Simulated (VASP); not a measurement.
# Cs2LiSbCl6 (Fm-3m) in VASP: notebook

The runs below take Cs2LiSbCl6 through single point, relaxation of cell and atoms, with PBEsol.

All numbers are computed with VASP 6.6.1; they aren't measurements. Logs are shortened: lines on timing, memory, paths and dates and some standing lists are left out, and cuts for length are marked.

### 1 The cell of the first run

Symmetry: Fm-3m, No. 225, cubic system. The conventional cell has a = 10.409 Å, b = 10.409 Å, c = 10.409 Å, α = 90.00°, β = 90.00°, γ = 90.00°. Within 4.8 Å of Cs (site symmetry -43m) lie 12 Cl at 3.68 Å and 4 Li at 4.51 Å and 4 Sb at 4.51 Å. Li (site symmetry m-3m) has 6 Cl at 2.57 Å within 3.4 Å. Within 3.5 Å of Sb (site symmetry m-3m) lie 6 Cl at 2.64 Å. Within 3.4 Å of Cl (site symmetry 4mm) lie 1 Li at 2.57 Å and 1 Sb at 2.64 Å.

### 2 Single point, PBEsol

File INCAR:

```
SYSTEM = Cs2LiSbCl6
PREC = Accurate ; ENCUT = 520
EDIFF = 1E-6 ; ISMEAR = 0
SIGMA = 0.02 ; LREAL = .False.
LASPH = .True. ; NELM = 100
ALGO = Normal ; ISIF = 2
LWAVE = .False. ; LCHARG = .True.
GGA = PS ; LELF = .True.
LVHAR = .True. ; NBANDS = 45
```

File KPOINTS:

```
regular mesh
0
Gamma
  4 4 4
  0 0 0
```

File POSCAR:

```
Cs2LiSbCl6
1.0
    0.0000000000      5.2046216727      5.2046216727
    5.2046216727      0.0000000000      5.2046216727
    5.2046216727      5.2046216727      0.0000000000
Cs Li Sb Cl
2 1 1 6
Direct
    0.7500000000      0.7500000000      0.7500000000
    0.2500000000      0.2500000000      0.2500000000
    0.5000000000      0.5000000000      0.5000000000
    0.0000000000      0.0000000000      0.0000000000
    0.7465671911      0.2534328089      0.2534328089
    0.2534328089      0.2534328089      0.7465671911
    0.2534328089      0.7465671911      0.7465671911
    0.2534328089      0.7465671911      0.2534328089
    0.7465671911      0.2534328089      0.7465671911
    0.7465671911      0.7465671911      0.2534328089
```

Potentials or basis: VASP PAW PBE potentials, release 64 (Cs_sv, Li_sv, Sb, Cl).

Launch:

```sh
$ cat potpaw_PBE.64/Cs_sv/POTCAR potpaw_PBE.64/Li_sv/POTCAR potpaw_PBE.64/Sb/POTCAR potpaw_PBE.64/Cl/POTCAR > POTCAR
$ mpirun -np 1 vasp_std > vasp.out
```

OUTCAR:

```text
SYSTEM = Cs2LiSbCl6
   PREC = Accurate
   ENCUT = 520
   EDIFF = 1E-6
   ISMEAR = 0
   LREAL = .False.
   LASPH = .True.
   NELM = 100
   ISIF = 2
   GGA = PS

 ion  position               nearest neighbor table
   1  0.750  0.750  0.750-
   2  0.250  0.250  0.250-
   3  0.500  0.500  0.500-   5 2.57   6 2.57   7 2.57   8 2.57   9 2.57  10 2.57
   4  0.000  0.000  0.000-   5 2.64   6 2.64   7 2.64   8 2.64   9 2.64  10 2.64
   5  0.747  0.253  0.253-   3 2.57   4 2.64
   6  0.253  0.253  0.747-   3 2.57   4 2.64
   7  0.253  0.747  0.747-   3 2.57   4 2.64
   8  0.253  0.747  0.253-   3 2.57   4 2.64
   9  0.747  0.253  0.747-   3 2.57   4 2.64
  10  0.747  0.747  0.253-   3 2.57   4 2.64

  LATTYP: Found a face centered cubic cell.
 ALAT       =    10.4092433454

  Lattice vectors:

 A1 = (   0.0000000000,   5.2046216727,   5.2046216727)
 A2 = (   5.2046216727,   0.0000000000,   5.2046216727)
 A3 = (   5.2046216727,   5.2046216727,   0.0000000000)

Analysis of symmetry for initial positions (statically):
=====================================================================
 Subroutine PRICEL returns:
 Original cell was already a primitive cell.

 Routine SETGRP: Setting up the symmetry group for a
 face centered cubic supercell.

 Subroutine GETGRP returns: Found 48 space group operations
 (whereof 48 operations were pure point group operations)
 out of a pool of 48 trial point group operations.

The static configuration has the point symmetry O_h .

Analysis of symmetry for dynamics (positions and initial velocities):
=====================================================================
 Subroutine PRICEL returns:
 Original cell was already a primitive cell.

 Routine SETGRP: Setting up the symmetry group for a
 face centered cubic supercell.

 Subroutine GETGRP returns: Found 48 space group operations
 (whereof 48 operations were pure point group operations)
 out of a pool of 48 trial point group operations.

The dynamic configuration has the point symmetry O_h .

 Subroutine INISYM returns: Found 48 space group operations
 (whereof 48 operations are pure point group operations),
 and found     1 'primitive' translations

----------------------------------------------------------------------------------------

                                     Primitive cell

  volume of cell :     281.9665

  direct lattice vectors                    reciprocal lattice vectors
     0.000000000  5.204621673  5.204621673    -0.096068462  0.096068462  0.096068462
     5.204621673  0.000000000  5.204621673     0.096068462 -0.096068462  0.096068462
     5.204621673  5.204621673  0.000000000     0.096068462  0.096068462 -0.096068462

  length of vectors
     7.360446557  7.360446557  7.360446557     0.166395457  0.166395457  0.166395457

  position of ions in fractional coordinates (direct lattice)
     0.750000000  0.750000000  0.750000000
     0.250000000  0.250000000  0.250000000
     0.500000000  0.500000000  0.500000000
     0.000000000  0.000000000  0.000000000
     0.746567191  0.253432809  0.253432809
     0.253432809  0.253432809  0.746567191
     0.253432809  0.746567191  0.746567191
     0.253432809  0.746567191  0.253432809
     0.746567191  0.253432809  0.746567191
     0.746567191  0.746567191  0.253432809

  ion indices of the primitive-cell ions
   primitive index   ion index
                 1           1
                 2           2
                 3           3
                 4           4
                 5           5
                 6           6
                 7           7
                 8           8
                 9           9
                10          10

----------------------------------------------------------------------------------------

 KPOINTS: regular mesh

Automatic generation of k-mesh.
 Grid dimensions read from file:
 generate k-points for:    4    4    4

 Generating k-lattice:

  Cartesian coordinates                     Fractional coordinates (reciprocal lattice)
    -0.024017116  0.024017116  0.024017116     0.250000000  0.000000000  0.000000000
     0.024017116 -0.024017116  0.024017116     0.000000000  0.250000000  0.000000000
     0.024017116  0.024017116 -0.024017116     0.000000000  0.000000000  0.250000000

  Length of vectors
     0.041598864  0.041598864  0.041598864

  Shift w.r.t. Gamma in fractional coordinates (k-lattice)
     0.000000000  0.000000000  0.000000000

 Subroutine IBZKPT returns following result:
 ===========================================

 Found      8 irreducible k-points:

 Following reciprocal coordinates:
            Coordinates               Weight
  0.000000  0.000000  0.000000      1.000000
  0.250000  0.000000  0.000000      8.000000
  0.500000  0.000000  0.000000      4.000000
  0.250000  0.250000  0.000000      6.000000
  0.500000  0.250000  0.000000     24.000000
 -0.250000  0.250000  0.000000     12.000000
  0.500000  0.500000  0.000000      3.000000
 -0.250000  0.500000  0.250000      6.000000
   k-points           NKPTS =      8   k-points in BZ     NKDIM =      8   number of bands    NBANDS=     45
   number of dos      NEDOS =    301   number of ions     NIONS =     10
   total plane-waves  NPLWV = 175616
   dimension x,y,z NGX =    56 NGY =   56 NGZ =   56
   dimension x,y,z NGXF=   112 NGYF=  112 NGZF=  112
   ions per type =               2   1   1   6
   NGX,Y,Z   is equivalent  to a cutoff of  12.65, 12.65, 12.65 a.u.
   NGXF,Y,Z  is equivalent  to a cutoff of  25.30, 25.30, 25.30 a.u.
 SYSTEM =  Cs2LiSbCl6
   PREC   = accura    normal or accurate (medium, high low for compatibility)
   ISTART =      0    job   : 0-new  1-cont  2-samecut
   ICHARG =      2    charge: 1-file 2-atom 10-const
   ISPIN  =      1    spin polarized calculation?
   LNONCOLLINEAR =      F non collinear calculations
   LSORBIT =      F    spin-orbit coupling
   LASPH  =      T    aspherical Exc in radial PAW
   ENCUT  =  520.0 eV  38.22 Ry    6.18 a.u.  13.69 13.69 13.69*2*pi/ulx,y,z
   NELM   =    100;   NELMIN=  2; NELMDL= -5     # of ELM steps
   EDIFF  = 0.1E-05   stopping-criterion for ELM
   LREAL  =      F    real-space projection
   EDIFFG = 0.1E-04   stopping-criterion for IOM
   NSW    =      0    number of steps for IOM
   IBRION =     -1    ionic relax: 0-MD 1-quasi-New 2-CG
   NFREE  =      0    steps in history (QN), initial steepest desc. (CG)
   ISIF   =      2    stress and relaxation
   ISYM   =      2    0-nonsym 1-usesym 2-fastsym
   POTIM  = 0.5000    time-step for ionic-motion
   TEBEG  =    0.0;   TEEND  =   0.0 temperature during run
   PSTRESS=    0.0 pullay stress
   NELECT =      68.0000    total number of electrons
   NUPDOWN=      -1.0000    fix difference up-down
   EMIN   =  10.00;   EMAX   =-10.00  energy-range for DOS
   EFERMI =   0.00;   METHOD = LEGACY
   ISMEAR =     0;   SIGMA  =   0.02  broadening in eV -4-tet -1-fermi 0-gaus
   EFERMI_NEDOS =   21; number of points for ismear=-14 and -15
   IALGO  =     38    algorithm
   IMIX   =      4    mixing-type and parameters
     AMIX     =   0.40;   BMIX     =  1.00
     AMIX_MAG =   1.60;   BMIX_MAG =  1.00
  volume/ion in A,a.u.               =      28.20       190.28
  Fermi-wavevector in a.u.,A,eV,Ry     =   1.019010  1.925651 14.128049  1.038382
  Thomas-Fermi vector in A             =   2.152500
   LORBIT       =      0    0 simple, 1 ext, 2 COOP (PROOUT), +10 PAW based schemes
   GGA     = PS    functional components
   LHFCALC =     F    Hartree Fock is set to
   AEXX    =    0.0000 exact exchange contribution
   IVDW    =     0    specifies the selected vdW correction
   LEPSILON=     F    determine dielectric tensor
   LRPA    =     F    only Hartree local field effects (RPA)
 non-spin polarized calculation
 Gauss-broadening in eV      SIGMA  =   0.02
  energy-cutoff  :      520.00
  volume of cell :      281.97
 maximum number of plane-waves:      7640
 NGX is ok and might be reduce to    56
   NGX = 27   NGY = 27   NGZ = 27

 number of electron      68.0000004 magnetization

 Free energy of the ion-electron system (eV)
  ---------------------------------------------------
  ext. energy  EPLUGINS =         0.00000000
  ---------------------------------------------------
  free energy    TOTEN  =       -36.03890275 eV

  energy without entropy =      -36.03890275  energy(sigma->0) =      -36.03890275

 E-fermi :   1.4155     XC(G=0):  -8.6073

 val. band max:        1.2700344860   @ k =   0.5000   0.5000   0.0000
 cond. band min:       4.1253224102   @ k =   0.5000   0.0000   0.0000
 fundamental gap:      2.8552879242
 Fermi energy:         1.4154533313

 k-point     1 :       0.0000    0.0000    0.0000
  band No.  band energies     occupation
      1     -42.9573      2.00000
      2     -18.5392      2.00000
      3     -18.5170      2.00000
      4     -13.3082      2.00000
      5     -12.6624      2.00000
      6     -12.6624      2.00000
[... 37 lines left out ...]
     44       7.8968      0.00000
     45       8.0000      0.00000

 k-point     2 :       0.2500    0.0000    0.0000
  band No.  band energies     occupation
      1     -42.9573      2.00000
      2     -18.5351      2.00000
      3     -18.5195      2.00000
      4     -13.2603      2.00000
      5     -12.7474      2.00000
      6     -12.6295      2.00000
[... 37 lines left out ...]
     44       7.9378      0.00000
     45       8.1915      0.00000

 k-point     3 :       0.5000    0.0000    0.0000
  band No.  band energies     occupation
      1     -42.9573      2.00000
      2     -18.5266      2.00000
      3     -18.5265      2.00000
      4     -13.1906      2.00000
      5     -12.8533      2.00000
      6     -12.5713      2.00000
[... 229 lines left out ...]
     44       8.6827      0.00000
     45       9.0674      0.00000

 k-point     8 :      -0.2500    0.5000    0.2500
  band No.  band energies     occupation
      1     -42.9573      2.00000
      2     -18.5260      2.00000
      3     -18.5260      2.00000
      4     -13.1513      2.00000
      5     -12.7809      2.00000
      6     -12.6723      2.00000
[... 37 lines left out ...]
     44       8.6661      0.00000
     45       8.7124      0.00000

------------------------ aborting loop because EDIFF is reached ----------------------------------------

  FORCE on cell =-STRESS in cart. coord.  units (eV):
  Direction    XX          YY          ZZ          XY          YZ          ZX
  --------------------------------------------------------------------------------------
  -------------------------------------------------------------------------------------
  Total       -0.1416231     -0.1416231     -0.1416231     -0.0000000     -0.0000000     -0.0000000
  in kB       -0.8047246     -0.8047246     -0.8047246     -0.0000000     -0.0000000     -0.0000000
  external PRESSURE =      -0.8047246 kB  Pullay stress =       0.0000000 kB

 VOLUME and BASIS-vectors are now :
 -----------------------------------------------------------------------------
  energy-cutoff  :      520.00
  volume of cell :      281.97
      direct lattice vectors                 reciprocal lattice vectors
     0.000000000  5.204621673  5.204621673    -0.096068462  0.096068462  0.096068462
     5.204621673  0.000000000  5.204621673     0.096068462 -0.096068462  0.096068462
     5.204621673  5.204621673  0.000000000     0.096068462  0.096068462 -0.096068462

 POSITION                                       TOTAL-FORCE (eV/Angst)
 -----------------------------------------------------------------------------------
      7.80693      7.80693      7.80693         0.000000     -0.000000      0.000000
      2.60231      2.60231      2.60231        -0.000000     -0.000000      0.000000
      5.20462      5.20462      5.20462         0.000000     -0.000000     -0.000000
      0.00000      0.00000      0.00000         0.000000     -0.000000      0.000000
      2.63804      5.20462      5.20462        -0.008124     -0.000000      0.000000
      5.20462      5.20462      2.63804         0.000000     -0.000000     -0.008124
      7.77120      5.20462      5.20462         0.008124     -0.000000      0.000000
      5.20462      2.63804      5.20462         0.000000     -0.008124      0.000000
      5.20462      7.77120      5.20462         0.000000      0.008124      0.000000
      5.20462      5.20462      7.77120         0.000000     -0.000000      0.008124
 -----------------------------------------------------------------------------------
    total drift:                               -0.000000     -0.000000     -0.000000

  FREE ENERGIE OF THE ION-ELECTRON SYSTEM (eV)
  ---------------------------------------------------
  free  energy   TOTEN  =       -36.0389027485 eV

  energy  without entropy=      -36.0389027485  energy(sigma->0) =      -36.03890275
```

Wall time 1.9 min (1 thread of Intel Xeon Platinum 8488C (Sapphire Rapids), shared host); peak memory 0.46 GiB.

What came out:

```yaml
Free_energy: -36.0389 eV
Largest_force: 0.008 eV/Å
Band_gap_on_the_k_mesh: 2.86 eV (least direct gap 3.26 eV)
```

Forces in eV/Å, atoms in the order of the input:
```
Cs   0.000  0.000  0.000
Cs   0.000  0.000  0.000
Li   0.000  0.000  0.000
Sb   0.000  0.000  0.000
Cl  -0.008  0.000  0.000
Cl   0.000  0.000 -0.008
Cl   0.008  0.000  0.000
Cl   0.000 -0.008  0.000
Cl   0.000  0.008  0.000
Cl   0.000  0.000  0.008
```

Levels at points of the mesh, in eV from the valence-band top:
```tsv
k point	band 32	band 33	band 34	band 35	band 36	band 37
(0.00, 0.00, 0.00)	-1.08	-1.08	-1.08	2.99	2.99	2.99
(0.50, 0.00, 0.00)	-1.38	-1.38	-0.40	2.86	4.01	4.01
(0.50, 0.50, 0.00)	-1.67	-1.10	0.00	3.52	3.52	3.88
```

Caveat: the cutoff is under 1.25 times the usual one of these potentials, so pressure, stress and relaxed cells hold a basis-set (Pulay) error; the PAW data sets were made with another functional, which shifts forces and pressure a little; spin-orbit coupling is left out, which moves the levels of the heavy elements. A k mesh can miss the band edges.

(Continued in part 2 of 2.)
